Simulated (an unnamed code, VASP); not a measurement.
**SiNi in two plane-wave programs**

Aim: how closely do two programs agree when they are given the same cell, functional and k mesh?

Program: the unnamed code. Level of theory: plane waves, with VASP 6.6.1 beside it; single point at PBEsol and single point at r2SCAN. Results are calculated unless marked as measured.

### 1. The starting structure

The structure is orthorhombic, space group Pmmn (No. 59). Conventional cell: a = 2.943 Å, b = 3.280 Å, c = 4.677 Å, α = 90.00°, β = 90.00°, γ = 90.00°. Ni has 6 Si at 2.34 to 2.37 Å nearest. Nearest to Si lie 6 Ni at 2.34 to 2.37 Å. Farther neighbours are not listed.

### 2. The unnamed code: single point, PBEsol

The unnamed code runs on its default PAW (the set named soft_2) files.

A single point gives forces, pressure and levels at one fixed geometry, so differences don't come from the geometry; what else differs is listed under the comparison.

Contents of input.yaml:

```yaml
crystal:
  lattice:
    - [2.94277066, 0.0, 0.0]
    - [0.0, 3.28032554, 0.0]
    - [0.0, 0.0, 4.67744676]
  atoms:
    - { symbol: Ni, position: [0.5, 0.5, 0.34249559], spin: 1.0 }
    - { symbol: Ni, position: [0.0, 0.0, 0.65750441], spin: -1.0 }
    - { symbol: Si, position: [0.5, 0.5, 0.84314316] }
    - { symbol: Si, position: [0.0, 0.0, 0.15685684] }
hamiltonian:
  xc: pbesol
  pseudopotentials: { kind: paw }
magnetization:
  spin_polarized: true
kpoints:
  mp_grid: { grid: [8, 6, 6] }
scf:
  occupations: { method: gaussian, width: 0.05 }
  n_extra_bands: 8
output:
  forces: true
  stress: true
  eigenvalues: true
```

Command:

```console
$ dft run input.yaml --threads 2 --pin off --max-ram 4608MiB --backend cpu --events-out ev --progress --plain --runs-dir out
```

Numbers of over 12 decimals in the logs are rounded to 6 here.

The program printed:

```text
scf.n_extra_bands = 8 over 22 filled bands (N_el = 44.0): the run solves 30 bands
Engine: dft, aarch64-unknown-linux-gnu
Pseudopotentials: kind: paw
Pseudopotential: Ni, paw, valence charge 18, recommended cutoff 420 eV (normal), Ni.paw
Pseudopotential: Si, paw, valence charge 4, recommended cutoff 420 eV (normal), Si.paw
Functional definition: PBEsol
  exchange = pbesol_x
  correlation = pbesol_c
Crystal: 4 atoms, lattice volume = 45.153 Å³
Basis set: ecut = 420 eV, 893 PW (Γ), exchange–correlation on 40×48×64 points (8 copies of the dense FFT grid, shifted against one another)
Bands: 30, of which v1, the nominal top of the filled ones, is band 22 counted from 1 (21 counted from 0)
Symmetry: 4 space group operations
Space group: Pmm2 (ITA 25), of the structure as read, at distance tolerance 3.6e-5 Å
Magnetic group: BNS 59.408 (UNI 506), of the structure as read, at distance tolerance 3.6e-5 Å
k-points: 80 of 288 (time reversal used)
Non-local potential: Ni, projectors of the file, l = 0: 3, l = 1: 2, l = 2: 3, l = 3: 1
Non-local potential: Si, projectors of the file, l = 0: 2, l = 1: 2, l = 2: 2
PAW form: soft (Blöchl's): semilocal exchange-correlation on the pseudo side does not see the compensation charge
PAW frozen core: Ni, regenerated for the run's functional, and the local potential with it (the file was generated under x = pbe(κ = 0.804, μ = 0.219515), c = pbe(β = 0.066725))
PAW frozen core: Si, regenerated for the run's functional, and the local potential with it (the file was generated under x = pbe(κ = 0.804, μ = 0.219515), c = pbe(β = 0.066725))
PAW one-centre angular grid: Ni, 590 points (default); XC on 64 Gauss nodes
PAW one-centre angular grid: Si, 110 points (default); XC on 64 Gauss nodes
Initial density: superposition of atomic densities (chi_scale 0.1, normalization cell)
Starting moments: Σ|m| = 2 μB on 2 of 4 sites
Starting magnetic order: antiferromagnet; an inversion exchanges its spin sublattices: spin-degenerate at every k-point
Initial wavefunctions: pseudopotential atomic-orbital guess
Functional: x = pbesol(κ = 0.804, μ = 0.123457), c = pbesol(β = 0.046)
SCF iter   1: F=—  HF=-12853.052333 eV  |F-HF|=—  |Δ(HF+E_count)|=         —  Δρ=9.83e-2 (↑9.83e-2 ↓9.83e-2)  dr2=2.41e0  dr2_m=3.05e0  M=-0.000 μB ∫|m|=0.274 μB  β_m=0.30  ethr=3.10e-3  ⟨swp⟩=5.4  Hψ=19238  notcnv=0
Mixer restart at iter 1: flushing history
preconditioner: auto → Kerker (q_TF=auto, 2.717 Å⁻¹)  [metal: Δε(μ)=0.048 eV  Ē_g=8.996 eV  σ=0.050 eV  W_gap=0.46  n_scr=16 (ndim 8)  ℏωp=29.2 eV  f_vac=0.000  D(μ)=0.74/eV (n_scr^D=2)]
spin=Collinear: Kerker preconditioning applied to the charge; magnetization (m = ρ↑ − ρ↓) channel mixes plain (no charge-response kernel on spin).
SCF iter   2: F=—  HF=-12852.138770 eV  |F-HF|=—  |Δ(HF+E_count)|=   9.14e-1  Δρ=6.93e-2 (↑6.93e-2 ↓6.93e-2)  dr2=8.29e-1  dr2_m=1.74e0  M=0.000 μB ∫|m|=0.184 μB  β_m=0.43  ethr=3.10e-3  ⟨swp⟩=2.0  Hψ=8538  notcnv=0  defer=432
SCF iter   3: F=—  HF=-12853.812604 eV  |F-HF|=—  |Δ(HF+E_count)|=    1.67e0  Δρ=4.39e-2 (↑4.39e-2 ↓4.39e-2)  dr2=4.83e-1  dr2_m=7.05e-1  M=0.000 μB ∫|m|=0.113 μB  β_m=0.72  ethr=1.88e-3  ⟨swp⟩=2.1  Hψ=7498  notcnv=0  defer=438
SCF iter   4: F=—  HF=-12855.260657 eV  |F-HF|=—  |Δ(HF+E_count)|=    1.45e0  Δρ=2.50e-2 (↑2.50e-2 ↓2.50e-2)  dr2=1.03e0  dr2_m=3.54e-4  M=-0.000 μB ∫|m|=0.009 μB  β_m=0.72  ethr=1.10e-3  ⟨swp⟩=2.9  Hψ=8463  notcnv=0  defer=438
SCF iter   5: F=—  HF=-12855.104368 eV  |F-HF|=—  |Δ(HF+E_count)|=   1.56e-1  Δρ=5.32e-3 (↑5.32e-3 ↓5.32e-3)  dr2=2.30e-2  dr2_m=4.31e-4  M=-0.000 μB ∫|m|=0.004 μB  β_m=0.86  ethr=1.10e-3  ⟨swp⟩=2.5  Hψ=7540  notcnv=0  defer=438
SCF iter   6: F=—  HF=-12855.108029 eV  |F-HF|=—  |Δ(HF+E_count)|=   3.66e-3  Δρ=1.52e-3 (↑1.52e-3 ↓1.50e-3)  dr2=1.73e-3  dr2_m=2.75e-4  M=0.000 μB ∫|m|=0.003 μB  β_m=0.85  ethr=5.22e-5  ⟨swp⟩=2.2  Hψ=8416  notcnv=0  defer=432
SCF iter   7: F=—  HF=-12855.109149 eV  |F-HF|=—  |Δ(HF+E_count)|=   1.12e-3  Δρ=3.58e-4 (↑3.15e-4 ↓3.58e-4)  dr2=9.52e-5  dr2_m=1.11e-5  M=0.000 μB ∫|m|=0.001 μB  β_m=0.92  ethr=3.92e-6  ⟨swp⟩=2.0  Hψ=6813  notcnv=0  defer=432
SCF iter   8: F=—  HF=-12855.109163 eV  |F-HF|=—  |Δ(HF+E_count)|=   1.48e-5  Δρ=2.02e-4 (↑2.01e-4 ↓2.02e-4)  dr2=4.88e-5  dr2_m=5.74e-10  M=0.000 μB ∫|m|=0.000 μB  β_m=0.78  ethr=2.16e-7  ⟨swp⟩=2.0  Hψ=6757  notcnv=0  defer=432
SCF iter   9: F=—  HF=-12855.109159 eV  |F-HF|=—  |Δ(HF+E_count)|=   4.38e-6  Δρ=1.50e-4 (↑1.50e-4 ↓1.28e-4)  dr2=2.33e-5  dr2_m=5.58e-8  M=-0.000 μB ∫|m|=0.000 μB  β_m=0.63  ethr=1.11e-7  ⟨swp⟩=2.3  Hψ=7124  notcnv=0  defer=432
SCF iter  10: F=—  HF=-12855.109156 eV  |F-HF|=—  |Δ(HF+E_count)|=   2.95e-6  Δρ=6.63e-5 (↑6.63e-5 ↓5.73e-5)  dr2=4.67e-6  dr2_m=1.00e-8  M=0.000 μB ∫|m|=0.000 μB  β_m=0.82  ethr=5.29e-8  ⟨swp⟩=1.0  Hψ=4800  notcnv=0  defer=432
SCF iter  11: F=—  HF=-12855.109155 eV  |F-HF|=—  |Δ(HF+E_count)|=   7.08e-7  Δρ=1.33e-5 (↑1.33e-5 ↓1.12e-5)  dr2=1.90e-7  dr2_m=5.26e-10  M=0.000 μB ∫|m|=0.000 μB  β_m=0.78  ethr=1.06e-8  ⟨swp⟩=2.2  Hψ=5943  notcnv=0  defer=432
SCF iter  12: F=—  HF=-12855.109155 eV  |F-HF|=—  |Δ(HF+E_count)|=   3.06e-8  Δρ=3.30e-6 (↑3.30e-6 ↓3.24e-6)  dr2=1.52e-8  dr2_m=2.06e-12  M=0.000 μB ∫|m|=0.000 μB  β_m=0.71  ethr=4.33e-10  ⟨swp⟩=2.3  Hψ=6757  notcnv=0  defer=432
SCF iter  13: F=-12855.109155 eV  HF=-12855.109155 eV  |F-HF|=1.83e-9  |Δ(HF+E_count)|=   1.77e-9  Δρ=1.22e-6 (↑1.13e-6 ↓1.22e-6)  dr2=2.18e-9  dr2_m=1.23e-12  M=0.000 μB ∫|m|=0.000 μB  ethr=3.46e-11  ⟨swp⟩=7.3  Hψ=20287  notcnv=0
SCF 1 converged in 13 iterations: F = -12855.109155 eV  dr2 = 2.18e-9
  greatest PAW one-centre occupation: 1.001 electrons in one spin orbital (limit 2), on the Ni atom at site 0 (counted from 0), in its partial waves of l = 1
WARN: the starting moments were not kept: the SCF closed with an absolute magnetisation of 5.9e-7 μB, where they sum to 2 μB in size (2 sites). That is at most 0.1 of that sum. Measured as dr2_m measures the in/out step, that magnetisation stands 2.6e-13 eV from none, at or under the dr2_threshold of 1.0e-7 eV: it is no larger than a step whose dr2_m would equal this threshold. The system may hold no moment; this SCF [...]
SCF converged after 13 iterations
Magnetization: 0.0000 μB (22.0000 up, 22.0000 down)
Absolute magnetization: 0.0000 μB (∫|ρ↑−ρ↓|, with the PAW one-centre terms)
Spin contamination: 0.0000 ħ² per cell (⟨S²⟩ above its minimum at these occupations)
Per-site moments (μB) at R_I (Å): [(-1.4817813152303537e-7, 0.963474), (1.5875611882487044e-7, 0.963474), (2.734603803360428e-8, 0.963474), (-3.023585989566502e-8, 0.963474)]
Free energy (F): -12855.109155 eV
Harris-Foulkes:  -12855.109155 eV  (|F-HF|=1.83e-9)
Internal energy: -12855.106423 eV  (E = F + TS)
E sigma→0 (E₀):  -12855.107789 eV
Entropy (-TS):   -0.002732 eV (-0.683 meV/atom)
Fermi energy:    16.277436 eV
--- Per-component energies (eV) ---
  E_band       = -592.387701
  E_kinetic    = 660.250758
  E_local      = -8860.466869  (includes V_loc(G=0)·N_el)
  E_nonlocal   = 1323.474869
  E_hartree    = 3830.393765
  E_xc         = -284.577528
  E_vxc        = -320.604633  (∫ρ·V_xc dr)
  E_paw        = -4189.585545  (= ΣΔE_a)
  E_vpaw       = -1055.829232  (= ΣTr[D̂ρ^β])
  E_aug_tail   = 0.001041  (compensation charges beyond the density's cutoff)
  E_ewald      = -5335.054613
  E_core_change = 0.457699  (= ΣΔE_core)
  E_smearing   = -0.002732  (= −TS)
  E_closure    = 0.000000  (closes the sum)
  Σ components = -12855.109155   (vs F -12855.109155, Δ=0.00e0)
--- Forces (eV/Å), atoms counted from 1 ---
  atom   1  Ni     0.00000000     0.00000000     0.05959600
  atom   2  Ni     0.00000000     0.00000000    -0.05960332
  atom   3  Si     0.00000000     0.00000000    -0.06197141
  atom   4  Si     0.00000000     0.00000000     0.06196776
  max |Σ_I F_I| component: 1.10e-5 eV/Å
--- Stress (GPa, compression-positive) ---
       -0.143921       0.000000       0.000000
        0.000000       0.319965       0.000000
        0.000000       0.000000       0.424086
  P = ⅓ Tr σ = 0.2000 GPa (2.000 kbar)
--- Band table (eV; the first three rows and the last of 160) ---
  k-point 0 ↑: bands = [... 18 lower, 13.8866, 14.1802, 14.2132, 14.8513, 17.4697, 18.9743, 21.4156, 21.7841, ... 4 higher]
  k-point 1 ↑: bands = [... 18 lower, 13.7945, 14.1683, 14.7662, 15.3004, 17.7707, 18.8839, 20.5192, 21.7266, ... 4 higher]
  k-point 2 ↑: bands = [... 18 lower, 13.6142, 14.1435, 16.2863, 16.4989, 18.5278, 18.7071, 19.0426, 21.4743, ... 4 higher]
  k-point 79 ↓: bands = [... 18 lower, 14.0958, 14.0958, 14.7093, 14.7093, 15.8286, 15.8286, 17.2709, 17.2709, ... 4 higher]
```

The job ended after 66 s (2 threads of Arm Neoverse N1, shared host; peak memory 0.49 GiB; 2.2 min of CPU time).

The column dr2 measures how far the density is from self-consistency, as an energy; F and HF (Harris–Foulkes) agree once it is small.

The run ends at a pressure of 0.20 GPa, with forces up to 0.062 eV/Å.

(Part 1 of 3 ends here.)

[Lines on the potential files, build, host, timing and source positions are cut from VASP's logs without a mark.]

[Logs are printed without paths, hosts, clocks, repeated set-up lines and the standing remarks that a program may print on its own settings, such as how far it seeks lower states.]

[Hosts, paths, dates, database ids (printed as entryN), source tags and the programs' standing remarks are cut or masked in the printed files.]
